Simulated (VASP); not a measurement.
# Cs2NaYBr6 (Fm-3m) in VASP: a series of runs

Runs on Cs2NaYBr6. Level: r2SCAN. Tasks: single point.

Program: VASP 6.6.1. These are calculated values, not measurements. Logs are shortened: lines on timing, memory, paths and dates and some standing lists are left out, and cuts for length are marked.

## Step 1: The cell of the first run

It takes space group Fm-3m (No. 225, cubic). Conventional cell: a = 11.339 Å, b = 11.339 Å, c = 11.339 Å, α = 90.00°, β = 90.00°, γ = 90.00°. Na (site symmetry m-3m) has 6 Br at 2.89 Å within 3.8 Å. Within 3.7 Å of Br (site symmetry 4mm) lie 1 Y at 2.78 Å and 1 Na at 2.89 Å. Within 3.7 Å of Y (site symmetry m-3m) lie 6 Br at 2.78 Å. Cs (site symmetry -43m) has 12 Br at 4.01 Å and 4 Na at 4.91 Å and 4 Y at 4.91 Å within 5.3 Å.

## Step 2: Single point, r2SCAN

File POSCAR:

```
Cs2NaYBr6
1.0
    0.0000000000      5.6692508835      5.6692508835
    5.6692508835      0.0000000000      5.6692508835
    5.6692508835      5.6692508835      0.0000000000
Na Br Y Cs
1 6 1 2
Direct
    0.5000000000      0.5000000000      0.5000000000
    0.7547439946      0.2452560054      0.2452560054
    0.2452560054      0.7547439946      0.2452560054
    0.2452560054      0.7547439946      0.7547439946
    0.7547439946      0.2452560054      0.7547439946
    0.2452560054      0.2452560054      0.7547439946
    0.7547439946      0.7547439946      0.2452560054
    0.0000000000      0.0000000000      0.0000000000
    0.2500000000      0.2500000000      0.2500000000
    0.7500000000      0.7500000000      0.7500000000
```

File INCAR.step1:

```
SYSTEM = Cs2NaYBr6
  PREC = Accurate
  ENCUT = 520
  ISMEAR = -1
  SIGMA = 0.1
  LREAL = .FALSE.
  LASPH = .TRUE.
  NELM = 80
  NBANDS = 50
  GGA = PE
  ALGO = Normal
  EDIFF = 1E-4
  LWAVE = .TRUE.
  LCHARG = .FALSE.
```

File INCAR.step2:

```
SYSTEM = Cs2NaYBr6
  PREC = Accurate
  ENCUT = 520
  EDIFF = 1E-6
  ISMEAR = -1
  SIGMA = 0.1
  LREAL = .FALSE.
  LASPH = .TRUE.
  NELM = 80
  ALGO = Normal
  ISIF = 2
  LWAVE = .FALSE.
  LCHARG = .FALSE.
  METAGGA = R2SCAN
  LMIXTAU = .TRUE.
  NBANDS = 50
  ISTART = 1
```

File KPOINTS:

```
Automatic mesh
0
G
  4 4 4
  0 0 0
```

Potentials or basis: VASP PAW PBE potentials, release 64 (Na_pv, Br, Y_sv, Cs_sv).

Launch:

```
$ cat potpaw_PBE.64/Na_pv/POTCAR potpaw_PBE.64/Br/POTCAR potpaw_PBE.64/Y_sv/POTCAR potpaw_PBE.64/Cs_sv/POTCAR > POTCAR
$ cp INCAR.step1 INCAR
$ mpirun -np 1 vasp_std > vasp.out
$ cp INCAR.step2 INCAR
$ mpirun -np 1 vasp_std > vasp.out
```

OUTCAR:

```text
SYSTEM = Cs2NaYBr6
   PREC = Accurate
   ENCUT = 520
   EDIFF = 1E-6
   ISMEAR = -1
   LREAL = .FALSE.
   LASPH = .TRUE.
   NELM = 80
   ISIF = 2
   METAGGA = R2SCAN
   ISTART = 1

 ion  position               nearest neighbor table
   1  0.500  0.500  0.500-
   2  0.755  0.245  0.245-   8 2.78
   3  0.245  0.755  0.245-   8 2.78
   4  0.245  0.755  0.755-   8 2.78
   5  0.755  0.245  0.755-   8 2.78
   6  0.245  0.245  0.755-   8 2.78
   7  0.755  0.755  0.245-   8 2.78
   8  0.000  0.000  0.000-   2 2.78   3 2.78   4 2.78   5 2.78   6 2.78   7 2.78
   9  0.250  0.250  0.250-
  10  0.750  0.750  0.750-

  LATTYP: Found a face centered cubic cell.
 ALAT       =    11.3385017670

  Lattice vectors:

 A1 = (   0.0000000000,   5.6692508835,   5.6692508835)
 A2 = (   5.6692508835,   0.0000000000,   5.6692508835)
 A3 = (   5.6692508835,   5.6692508835,   0.0000000000)

Analysis of symmetry for initial positions (statically):
=====================================================================
 Subroutine PRICEL returns:
 Original cell was already a primitive cell.

 Routine SETGRP: Setting up the symmetry group for a
 face centered cubic supercell.

 Subroutine GETGRP returns: Found 48 space group operations
 (whereof 48 operations were pure point group operations)
 out of a pool of 48 trial point group operations.

The static configuration has the point symmetry O_h .

Analysis of symmetry for dynamics (positions and initial velocities):
=====================================================================
 Subroutine PRICEL returns:
 Original cell was already a primitive cell.

 Routine SETGRP: Setting up the symmetry group for a
 face centered cubic supercell.

 Subroutine GETGRP returns: Found 48 space group operations
 (whereof 48 operations were pure point group operations)
 out of a pool of 48 trial point group operations.

The dynamic configuration has the point symmetry O_h .

 Subroutine INISYM returns: Found 48 space group operations
 (whereof 48 operations are pure point group operations),
 and found     1 'primitive' translations

----------------------------------------------------------------------------------------

                                     Primitive cell

  volume of cell :     364.4240

  direct lattice vectors                    reciprocal lattice vectors
     0.000000000  5.669250884  5.669250884    -0.088195074  0.088195074  0.088195074
     5.669250884  0.000000000  5.669250884     0.088195074 -0.088195074  0.088195074
     5.669250884  5.669250884  0.000000000     0.088195074  0.088195074 -0.088195074

  length of vectors
     8.017531488  8.017531488  8.017531488     0.152758349  0.152758349  0.152758349

  position of ions in fractional coordinates (direct lattice)
     0.500000000  0.500000000  0.500000000
     0.754743995  0.245256005  0.245256005
     0.245256005  0.754743995  0.245256005
     0.245256005  0.754743995  0.754743995
     0.754743995  0.245256005  0.754743995
     0.245256005  0.245256005  0.754743995
     0.754743995  0.754743995  0.245256005
     0.000000000  0.000000000  0.000000000
     0.250000000  0.250000000  0.250000000
     0.750000000  0.750000000  0.750000000

  ion indices of the primitive-cell ions
   primitive index   ion index
                 1           1
                 2           2
                 3           3
                 4           4
                 5           5
                 6           6
                 7           7
                 8           8
                 9           9
                10          10

----------------------------------------------------------------------------------------

 KPOINTS: Automatic mesh

Automatic generation of k-mesh.
 Grid dimensions read from file:
 generate k-points for:    4    4    4

 Generating k-lattice:

  Cartesian coordinates                     Fractional coordinates (reciprocal lattice)
    -0.022048768  0.022048768  0.022048768     0.250000000  0.000000000  0.000000000
     0.022048768 -0.022048768  0.022048768     0.000000000  0.250000000  0.000000000
     0.022048768  0.022048768 -0.022048768     0.000000000  0.000000000  0.250000000

  Length of vectors
     0.038189587  0.038189587  0.038189587

  Shift w.r.t. Gamma in fractional coordinates (k-lattice)
     0.000000000  0.000000000  0.000000000

 Subroutine IBZKPT returns following result:
 ===========================================

 Found      8 irreducible k-points:

 Following reciprocal coordinates:
            Coordinates               Weight
  0.000000  0.000000  0.000000      1.000000
  0.250000  0.000000  0.000000      8.000000
  0.500000  0.000000  0.000000      4.000000
  0.250000  0.250000  0.000000      6.000000
  0.500000  0.250000  0.000000     24.000000
 -0.250000  0.250000  0.000000     12.000000
  0.500000  0.500000  0.000000      3.000000
 -0.250000  0.500000  0.250000      6.000000
   k-points           NKPTS =      8   k-points in BZ     NKDIM =      8   number of bands    NBANDS=     50
   number of dos      NEDOS =    301   number of ions     NIONS =     10
   total plane-waves  NPLWV = 216000
   dimension x,y,z NGX =    60 NGY =   60 NGZ =   60
   dimension x,y,z NGXF=   120 NGYF=  120 NGZF=  120
   ions per type =               1   6   1   2
   NGX,Y,Z   is equivalent  to a cutoff of  12.44, 12.44, 12.44 a.u.
   NGXF,Y,Z  is equivalent  to a cutoff of  24.88, 24.88, 24.88 a.u.
 SYSTEM =  Cs2NaYBr6
   PREC   = accura    normal or accurate (medium, high low for compatibility)
   ISTART =      1    job   : 0-new  1-cont  2-samecut
   ICHARG =      0    charge: 1-file 2-atom 10-const
   ISPIN  =      1    spin polarized calculation?
   LNONCOLLINEAR =      F non collinear calculations
   LSORBIT =      F    spin-orbit coupling
   LASPH  =      T    aspherical Exc in radial PAW
   ENCUT  =  520.0 eV  38.22 Ry    6.18 a.u.  14.91 14.91 14.91*2*pi/ulx,y,z
   NELM   =     80;   NELMIN=  2; NELMDL=  0     # of ELM steps
   EDIFF  = 0.1E-05   stopping-criterion for ELM
   LREAL  =      F    real-space projection
   EDIFFG = 0.1E-04   stopping-criterion for IOM
   NSW    =      0    number of steps for IOM
   IBRION =     -1    ionic relax: 0-MD 1-quasi-New 2-CG
   NFREE  =      0    steps in history (QN), initial steepest desc. (CG)
   ISIF   =      2    stress and relaxation
   ISYM   =      2    0-nonsym 1-usesym 2-fastsym
   POTIM  = 0.5000    time-step for ionic-motion
   TEBEG  =    0.0;   TEEND  =   0.0 temperature during run
   PSTRESS=    0.0 pullay stress
   NELECT =      78.0000    total number of electrons
   NUPDOWN=      -1.0000    fix difference up-down
   EMIN   =  10.00;   EMAX   =-10.00  energy-range for DOS
   EFERMI =   0.00;   METHOD = LEGACY
   ISMEAR =    -1;   SIGMA  =   0.10  broadening in eV -4-tet -1-fermi 0-gaus
   EFERMI_NEDOS =   21; number of points for ismear=-14 and -15
   IALGO  =     38    algorithm
   IMIX   =      4    mixing-type and parameters
     AMIX     =   0.40;   BMIX     =  1.00
     AMIX_MAG =   1.60;   BMIX_MAG =  1.00
  volume/ion in A,a.u.               =      36.44       245.93
  Fermi-wavevector in a.u.,A,eV,Ry     =   0.979274  1.850559 13.047670  0.958977
  Thomas-Fermi vector in A             =   2.110114
   LORBIT       =      0    0 simple, 1 ext, 2 COOP (PROOUT), +10 PAW based schemes
   METAGGA = R2SCAN    functional components
   LHFCALC =     F    Hartree Fock is set to
   AEXX    =    0.0000 exact exchange contribution
   IVDW    =     0    specifies the selected vdW correction
   LEPSILON=     F    determine dielectric tensor
   LRPA    =     F    only Hartree local field effects (RPA)
 non-spin polarized calculation
  energy-cutoff  :      520.00
  volume of cell :      364.42
 maximum number of plane-waves:      9841
   NGX = 29   NGY = 29   NGZ = 29

 number of electron      77.9999989 magnetization

 Free energy of the ion-electron system (eV)
  ---------------------------------------------------
  ext. energy  EPLUGINS =         0.00000000
  ---------------------------------------------------
  free energy    TOTEN  =      -174.58073784 eV

  energy without entropy =     -174.58073784  energy(sigma->0) =     -174.58073784

 E-fermi :   1.4331     XC(G=0):  -8.1760

 val. band max:       -1.0111548417   @ k =   0.0000   0.0000   0.0000
 cond. band min:       3.7304801892   @ k =   0.0000   0.0000   0.0000
 fundamental gap:      4.7416350309
 Fermi energy:         1.4331452264

 k-point     1 :       0.0000    0.0000    0.0000
  band No.  band energies     occupation
      1     -43.6401      2.00000
      2     -23.6014      2.00000
      3     -23.6010      2.00000
      4     -23.6010      2.00000
      5     -22.9904      2.00000
      6     -22.9904      2.00000
[... 42 lines left out ...]
     49       6.0099      0.00000
     50       6.0274      0.00000

 k-point     2 :       0.2500    0.0000    0.0000
  band No.  band energies     occupation
      1     -43.6401      2.00000
      2     -23.6014      2.00000
      3     -23.6010      2.00000
      4     -23.6010      2.00000
      5     -22.9905      2.00000
      6     -22.9904      2.00000
[... 42 lines left out ...]
     49       6.3242      0.00000
     50       6.4030      0.00000

 k-point     3 :       0.5000    0.0000    0.0000
  band No.  band energies     occupation
      1     -43.6401      2.00000
      2     -23.6014      2.00000
      3     -23.6010      2.00000
      4     -23.6010      2.00000
      5     -22.9906      2.00000
      6     -22.9904      2.00000
[... 254 lines left out ...]
     49       6.7563      0.00000
     50       7.0799      0.00000

 k-point     8 :      -0.2500    0.5000    0.2500
  band No.  band energies     occupation
      1     -43.6401      2.00000
      2     -23.6014      2.00000
      3     -23.6010      2.00000
      4     -23.6010      2.00000
      5     -22.9905      2.00000
      6     -22.9905      2.00000
[... 42 lines left out ...]
     49       6.7328      0.00000
     50       6.8212      0.00000

------------------------ aborting loop because EDIFF is reached ----------------------------------------

  FORCE on cell =-STRESS in cart. coord.  units (eV):
  Direction    XX          YY          ZZ          XY          YZ          ZX
  --------------------------------------------------------------------------------------
  -------------------------------------------------------------------------------------
  Total       -0.0496963     -0.0496963     -0.0496963      0.0000000      0.0000000     -0.0000000
  in kB       -0.2184880     -0.2184880     -0.2184880      0.0000000      0.0000000     -0.0000000
  external PRESSURE =      -0.2184880 kB  Pullay stress =       0.0000000 kB

 VOLUME and BASIS-vectors are now :
 -----------------------------------------------------------------------------
  energy-cutoff  :      520.00
  volume of cell :      364.42
      direct lattice vectors                 reciprocal lattice vectors
     0.000000000  5.669250884  5.669250884    -0.088195074  0.088195074  0.088195074
     5.669250884  0.000000000  5.669250884     0.088195074 -0.088195074  0.088195074
     5.669250884  5.669250884  0.000000000     0.088195074  0.088195074 -0.088195074

 POSITION                                       TOTAL-FORCE (eV/Angst)
 -----------------------------------------------------------------------------------
      5.66925      5.66925      5.66925        -0.000000      0.000000     -0.000000
      2.78084      5.66925      5.66925         0.002633      0.000000     -0.000000
      5.66925      2.78084      5.66925        -0.000000      0.002633     -0.000000
      8.55767      5.66925      5.66925        -0.002633      0.000000     -0.000000
      5.66925      8.55767      5.66925        -0.000000     -0.002633     -0.000000
      5.66925      5.66925      2.78084        -0.000000      0.000000      0.002633
      5.66925      5.66925      8.55767        -0.000000      0.000000     -0.002633
      0.00000      0.00000      0.00000        -0.000000      0.000000     -0.000000
      2.83463      2.83463      2.83463        -0.000000      0.000000      0.000000
      8.50388      8.50388      8.50388        -0.000000      0.000000     -0.000000
 -----------------------------------------------------------------------------------
    total drift:                               -0.000000     -0.000000     -0.000000

  FREE ENERGIE OF THE ION-ELECTRON SYSTEM (eV)
  ---------------------------------------------------
  free  energy   TOTEN  =      -174.5807378362 eV

  energy  without entropy=     -174.5807378359  energy(sigma->0) =     -174.58073784
```

It took 35 min on 1 thread of AMD EPYC 7R43 (Zen 3), shared host; peak memory 0.57 GiB.

What came out:

```yaml
Free_energy: -174.5807 eV
Pressure: 0.0 GPa
Band_gap_on_the_k_mesh: 4.74 eV
```

Forces in eV/Å, atoms in the order of the input:
```
Na   0.000  0.000  0.000
Br   0.003  0.000  0.000
Br   0.000  0.003  0.000
Br  -0.003  0.000  0.000
Br   0.000 -0.003  0.000
Br   0.000  0.000  0.003
Br   0.000  0.000 -0.003
Y    0.000  0.000  0.000
Cs   0.000  0.000  0.000
Cs   0.000  0.000  0.000
```

Caveat: the PAW data sets were made with another functional, which shifts forces and pressure a little; spin-orbit coupling is left out, which moves the levels of the heavy elements. r2SCAN opens gaps a little over a GGA but as a rule still falls short of measured ones.

[end of part 1 of 2]
